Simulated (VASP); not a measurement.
Input of a VASP 6.6.1 run:

The input INCAR:

```
ALGO     = Fast           # electronic algorithm
DIPOL    = 0.5 0.5 0.500
EDIFF    = 1E-6           # SCF threshold, eV
EDIFFG   = -0.02          # ionic threshold
ENCUT    = 520            # plane-wave cutoff, eV
GGA      = PE             # functional
IBRION   = 2              # ionic algorithm
IDIPOL   = 3            
ISIF     = 2              # what is computed and relaxed
ISMEAR   = 0              # smearing method
IVDW     = 11             # dispersion correction
LASPH    = T              # aspherical terms in the spheres
LCHARG   = F              # write CHGCAR
LDIPOL   = T            
LREAL    = F              # projectors in reciprocal space
LWAVE    = F              # write WAVECAR
NELM     = 80             # most SCF steps
NSW      = 60             # ionic steps
PREC     = Accurate       # precision mode
SIGMA    = 0.05           # smearing width, eV
```

KPOINTS

```
k-points
0
Gamma
  9 9 1
```

File POSCAR:

```
TlPb
1.0
    3.4863518009      0.0000000000      0.0000000000
   -1.7431759004      3.0192692260      0.0000000000
    0.0000000000      0.0000000000     23.7198279774
Tl Pb
2 2
Selective dynamics
Direct
    0.3333333333      0.6666666667      0.3161911632  F F F
    0.0000000000      0.0000000000      0.5612696123  T T T
    0.6666666667      0.3333333333      0.4387303877  F F F
    0.3333333333      0.6666666667      0.6838088368  T T T
```

Potentials or basis: VASP PAW PBE potentials, release 64 (Tl_d, Pb_d).

Run with:

```sh
$ cat potpaw_PBE.64/Tl_d/POTCAR potpaw_PBE.64/Pb_d/POTCAR > POTCAR
$ mpirun -np 1 vasp_std > vasp.out
```

Problem. Predict the band gap on the k mesh.

Solution. None (metal or under the smearing width).

Problem. Predict the dispersion energy per atom.

Solution. -0.187 eV.

Problem. Estimate the energy gained by relaxing.

Solution. 1.0 meV/atom.

Final structure:
```
Tl Pb
1.0
     3.48635    0.00000    0.00000
    -1.74318    3.01927    0.00000
     0.00000    0.00000   23.71983
Tl Pb
2 2
Direct
  0.33333 0.66667 0.31619
  0.00000 0.00000 0.55877
  0.66667 0.33333 0.43873
  0.33333 0.66667 0.68403
```

The run has no spin-orbit coupling, so splittings on Pb, Tl are missing.

Cost: the PBE+D3 relaxation behind this (4 atoms in its input) needed 12 min of wall time on one MPI rank of Intel Xeon Platinum 8259CL (Skylake/Cascade Lake). The host was shared with other jobs, which can slow a run.
